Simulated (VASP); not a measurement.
# Rb (Im-3m) in VASP: single point with r2SCAN0

Aim: the single point of Rb with r2SCAN0.

All numbers are computed with VASP 6.6.1; they aren't measurements. Logs are shortened: lines on timing, memory, paths and dates and some standing lists are left out, and cuts for length are marked.

**1. The cell of the first run**

It takes space group Im-3m (No. 229, cubic). The conventional cell has a = 5.731 Å, b = 5.731 Å, c = 5.731 Å, α = 90.00°, β = 90.00°, γ = 90.00°.

**2. Single point, r2SCAN0**

File POSCAR:

```
Rb
1.0
   -2.8655700350      2.8655700350      2.8655700350
    2.8655700350     -2.8655700350      2.8655700350
    2.8655700350      2.8655700350     -2.8655700350
Rb
1
Direct
    0.0000000000      0.0000000000      0.0000000000
```

File INCAR.step1:

```
ALGO = Normal
EDIFF = 1E-5
ENCUT = 520
GGA = PE
ISIF = 2
ISMEAR = -1
LASPH = T
LCHARG = F
LREAL = F
LUSENCCL = F
LWAVE = T
NBANDS = 10
NELM = 100
PREC = Accurate
SIGMA = 0.05
```

File INCAR.step2:

```
AEXX = 0.25
ALGO = Normal
EDIFF = 1E-6
ENCUT = 520
ISIF = 2
ISMEAR = -1
ISTART = 1
LASPH = T
LCHARG = F
LHFCALC = T
LMIXTAU = T
LREAL = F
LUSENCCL = F
LWAVE = F
METAGGA = R2SCAN
NBANDS = 10
NELM = 100
PREC = Accurate
PRECFOCK = Normal
SIGMA = 0.05
```

File KPOINTS:

```
k-points
0
Gamma
  6 6 6
```

Potentials or basis: VASP PAW PBE potentials, release 64 (Rb_sv).

Launch:

```console
$ cat potpaw_PBE.64/Rb_sv/POTCAR > POTCAR
$ cp INCAR.step1 INCAR
$ mpirun -np 1 vasp_std > vasp.out
$ cp INCAR.step2 INCAR
$ mpirun -np 1 vasp_std > vasp.out
```

OUTCAR:

```text
AEXX = 0.25
   EDIFF = 1E-6
   ENCUT = 520
   ISIF = 2
   ISMEAR = -1
   ISTART = 1
   LASPH = T
   LHFCALC = T
   LREAL = F
   METAGGA = R2SCAN
   NELM = 100
   PREC = Accurate
   PRECFOCK = Normal

 ion  position               nearest neighbor table
   1  0.000  0.000  0.000-

  LATTYP: Found a body centered cubic cell.
 ALAT       =     5.7311400700

  Lattice vectors:

 A1 = (  -2.8655700350,   2.8655700350,   2.8655700350)
 A2 = (   2.8655700350,  -2.8655700350,   2.8655700350)
 A3 = (   2.8655700350,   2.8655700350,  -2.8655700350)

Analysis of symmetry for initial positions (statically):
=====================================================================
 Subroutine PRICEL returns:
 Original cell was already a primitive cell.

 Routine SETGRP: Setting up the symmetry group for a
 body centered cubic supercell.

 Subroutine GETGRP returns: Found 48 space group operations
 (whereof 48 operations were pure point group operations)
 out of a pool of 48 trial point group operations.

The static configuration has the point symmetry O_h .

Analysis of symmetry for dynamics (positions and initial velocities):
=====================================================================
 Subroutine PRICEL returns:
 Original cell was already a primitive cell.

 Routine SETGRP: Setting up the symmetry group for a
 body centered cubic supercell.

 Subroutine GETGRP returns: Found 48 space group operations
 (whereof 48 operations were pure point group operations)
 out of a pool of 48 trial point group operations.

The dynamic configuration has the point symmetry O_h .

 Subroutine INISYM returns: Found 48 space group operations
 (whereof 48 operations are pure point group operations),
 and found     1 'primitive' translations

----------------------------------------------------------------------------------------

                                     Primitive cell

  volume of cell :      94.1224

  direct lattice vectors                    reciprocal lattice vectors
    -2.865570035  2.865570035  2.865570035     0.000000000  0.174485353  0.174485353
     2.865570035 -2.865570035  2.865570035     0.174485353  0.000000000  0.174485353
     2.865570035  2.865570035 -2.865570035     0.174485353  0.174485353  0.000000000

  length of vectors
     4.963312893  4.963312893  4.963312893     0.246759553  0.246759553  0.246759553

  position of ions in fractional coordinates (direct lattice)
     0.000000000  0.000000000  0.000000000
[... 80 lines left out ...]
   EMIN   =  10.00;   EMAX   =-10.00  energy-range for DOS
   EFERMI =   0.00;   METHOD = LEGACY
   ISMEAR =    -1;   SIGMA  =   0.05  broadening in eV -4-tet -1-fermi 0-gaus
   EFERMI_NEDOS =   21; number of points for ismear=-14 and -15
   IALGO  =     38    algorithm
   IMIX   =      1    mixing-type and parameters
     AMIX     =   0.40;   BMIX     =  1.00
     AMIX_MAG =   1.60;   BMIX_MAG =  1.00
  volume/ion in A,a.u.               =      94.12       635.17
  Fermi-wavevector in a.u.,A,eV,Ry     =   0.748614  1.414675  7.625018  0.560423
  Thomas-Fermi vector in A             =   1.844943
   LORBIT       =      0    0 simple, 1 ext, 2 COOP (PROOUT), +10 PAW based schemes
   METAGGA = R2SCAN    functional components
   LHFCALC =     T    Hartree Fock is set to
   PRECFOCK=normal    Normal, Fast or Accurate (Low or Medium for compatibility)
   ENCUT4O =  -1.0   cutoff for four orbital integrals eV
   NKREDX  =     1    reduce k-point grid by
   NKREDY  =     1    reduce k-point grid by
   NKREDZ  =     1    reduce k-point grid by
   AEXX    =    0.2500 exact exchange contribution
   HFSCREEN=    0.0000 screening length (either q_TF or 0.3 A-1)
   HFSCREENC=   0.0000 screening length for correlation (either q_TF or 0.3 A-1)
   ENCUTFOCK=  -1.0 apply spherical cutoff to Coloumb kernel
   IVDW    =     0    specifies the selected vdW correction
   LEPSILON=     F    determine dielectric tensor
   LRPA    =     F    only Hartree local field effects (RPA)
 non-spin polarized calculation
  energy-cutoff  :      520.00
  volume of cell :       94.12
 maximum number of plane-waves:      2556
 NGX is ok and might be reduce to    40
  NGX = 28; NGY = 28; NGZ = 28

 number of electron       9.0000000 magnetization

 Free energy of the ion-electron system (eV)
  ---------------------------------------------------
  ext. energy  EPLUGINS =         0.00000000
  ---------------------------------------------------
  free energy    TOTEN  =       -10.97647072 eV

  energy without entropy =      -10.96123698  energy(sigma->0) =      -10.96885385

 E-fermi :   0.0478     XC(G=0):  -4.4614

 val. band max:       -0.4548564562   @ k =   0.1667   0.1667   0.1667
 cond. band min:       0.0604151791   @ k =   0.3333   0.1667   0.0000
 fundamental gap:      0.5152716353
 Fermi energy:         0.0478484918

 k-point     1 :       0.0000    0.0000    0.0000
  band No.  band energies     occupation
      1     -32.6579      2.00000
      2     -15.1376      2.00000
      3     -15.1376      2.00000
      4     -15.1376      2.00000
      5      -2.7753      2.00000
      6       4.7147      0.00000
      7       4.7147      0.00000
      8       4.7147      0.00000
      9       5.6877      0.00000
     10       5.6877      0.00000
[... 183 lines left out ...]
 k-point    16 :       0.5000    0.5000    0.5000
  band No.  band energies     occupation
      1     -32.6508      2.00000
      2     -15.2007      2.00000
      3     -15.2007      2.00000
      4     -15.2007      2.00000
      5       1.8845      0.00000
      6       1.8845      0.00000
      7       3.8819      0.00000
      8       3.8819      0.00000
      9       3.8819      0.00000
     10       5.9223      0.00000

------------------------ aborting loop because EDIFF is reached ----------------------------------------

  FORCE on cell =-STRESS in cart. coord.  units (eV):
  Direction    XX          YY          ZZ          XY          YZ          ZX
  --------------------------------------------------------------------------------------
  -------------------------------------------------------------------------------------
  Total        0.0389101      0.0389101      0.0389101      0.0000000      0.0000000     -0.0000000
  in kB        0.6623386      0.6623386      0.6623386      0.0000000      0.0000000     -0.0000000
  external PRESSURE =       0.6623386 kB  Pullay stress =       0.0000000 kB

 VOLUME and BASIS-vectors are now :
 -----------------------------------------------------------------------------
  energy-cutoff  :      520.00
  volume of cell :       94.12
      direct lattice vectors                 reciprocal lattice vectors
    -2.865570035  2.865570035  2.865570035     0.000000000  0.174485353  0.174485353
     2.865570035 -2.865570035  2.865570035     0.174485353  0.000000000  0.174485353
     2.865570035  2.865570035 -2.865570035     0.174485353  0.174485353  0.000000000

 POSITION                                       TOTAL-FORCE (eV/Angst)
 -----------------------------------------------------------------------------------
      0.00000      0.00000      0.00000         0.000000      0.000000      0.000000
 -----------------------------------------------------------------------------------
    total drift:                                0.000000     -0.000000      0.000000

  FREE ENERGIE OF THE ION-ELECTRON SYSTEM (eV)
  ---------------------------------------------------
  free  energy   TOTEN  =       -10.9764707229 eV

  energy  without entropy=      -10.9612369778  energy(sigma->0) =      -10.96885385
```

OUTCAR.step1:

```text
EDIFF = 1E-5
   ENCUT = 520
   GGA = PE
   ISIF = 2
   ISMEAR = -1
   LASPH = T
[... 412 lines left out ...]

 POSITION                                       TOTAL-FORCE (eV/Angst)
 -----------------------------------------------------------------------------------
      0.00000      0.00000      0.00000         0.000000      0.000000      0.000000
 -----------------------------------------------------------------------------------
    total drift:                               -0.000000     -0.000000     -0.000000

  FREE ENERGIE OF THE ION-ELECTRON SYSTEM (eV)
  ---------------------------------------------------
  free  energy   TOTEN  =        -0.9272268837 eV

  energy  without entropy=       -0.9114605347  energy(sigma->0) =       -0.91934371
```

OSZICAR.step1:

```text
N       E                     dE             d eps       ncg     rms          rms(c)
DAV:   1     0.437341717453E+02    0.43734E+02   -0.31258E+03   320   0.644E+02
DAV:   2     0.205858695054E+01   -0.41676E+02   -0.40891E+02   348   0.129E+02
DAV:   3    -0.795708222820E+00   -0.28543E+01   -0.28493E+01   408   0.340E+01
DAV:   4    -0.923819310236E+00   -0.12811E+00   -0.12794E+00   498   0.659E+00
DAV:   5    -0.925390446800E+00   -0.15711E-02   -0.15710E-02   434   0.617E-01    0.118E+00
DAV:   6    -0.926096771426E+00   -0.70632E-03   -0.18465E-03   444   0.242E-01    0.710E-01
DAV:   7    -0.927093950215E+00   -0.99718E-03   -0.29914E-03   360   0.317E-01    0.440E-02
DAV:   8    -0.927214515444E+00   -0.12057E-03   -0.11455E-04   374   0.818E-02    0.200E-02
DAV:   9    -0.927227042073E+00   -0.12527E-04   -0.12220E-05   388   0.275E-02    0.505E-03
DAV:  10    -0.927226883689E+00    0.15838E-06   -0.29344E-06   198   0.973E-03
   1 F= -.92722688E+00 E0= -.91934371E+00  d E =-.157663E-01
```

Wall time 30 min (1 × NVIDIA H100 80GB with 1 thread of AMD EPYC 7R13 (Zen 3), shared host); peak memory 1.3 GiB.

What came out:

| Quantity | Value |
| --- | --- |
| Free energy | -10.9765 eV |
| Pressure | 0.1 GPa |
| Band gap on the k mesh | zero (an odd number of electrons rules out a gap without spin polarisation) |

Caveat: the PAW data sets were made with another functional, which shifts forces and pressure a little.

The gap in the log of VASP goes by the Fermi energy; the results here count the filled bands.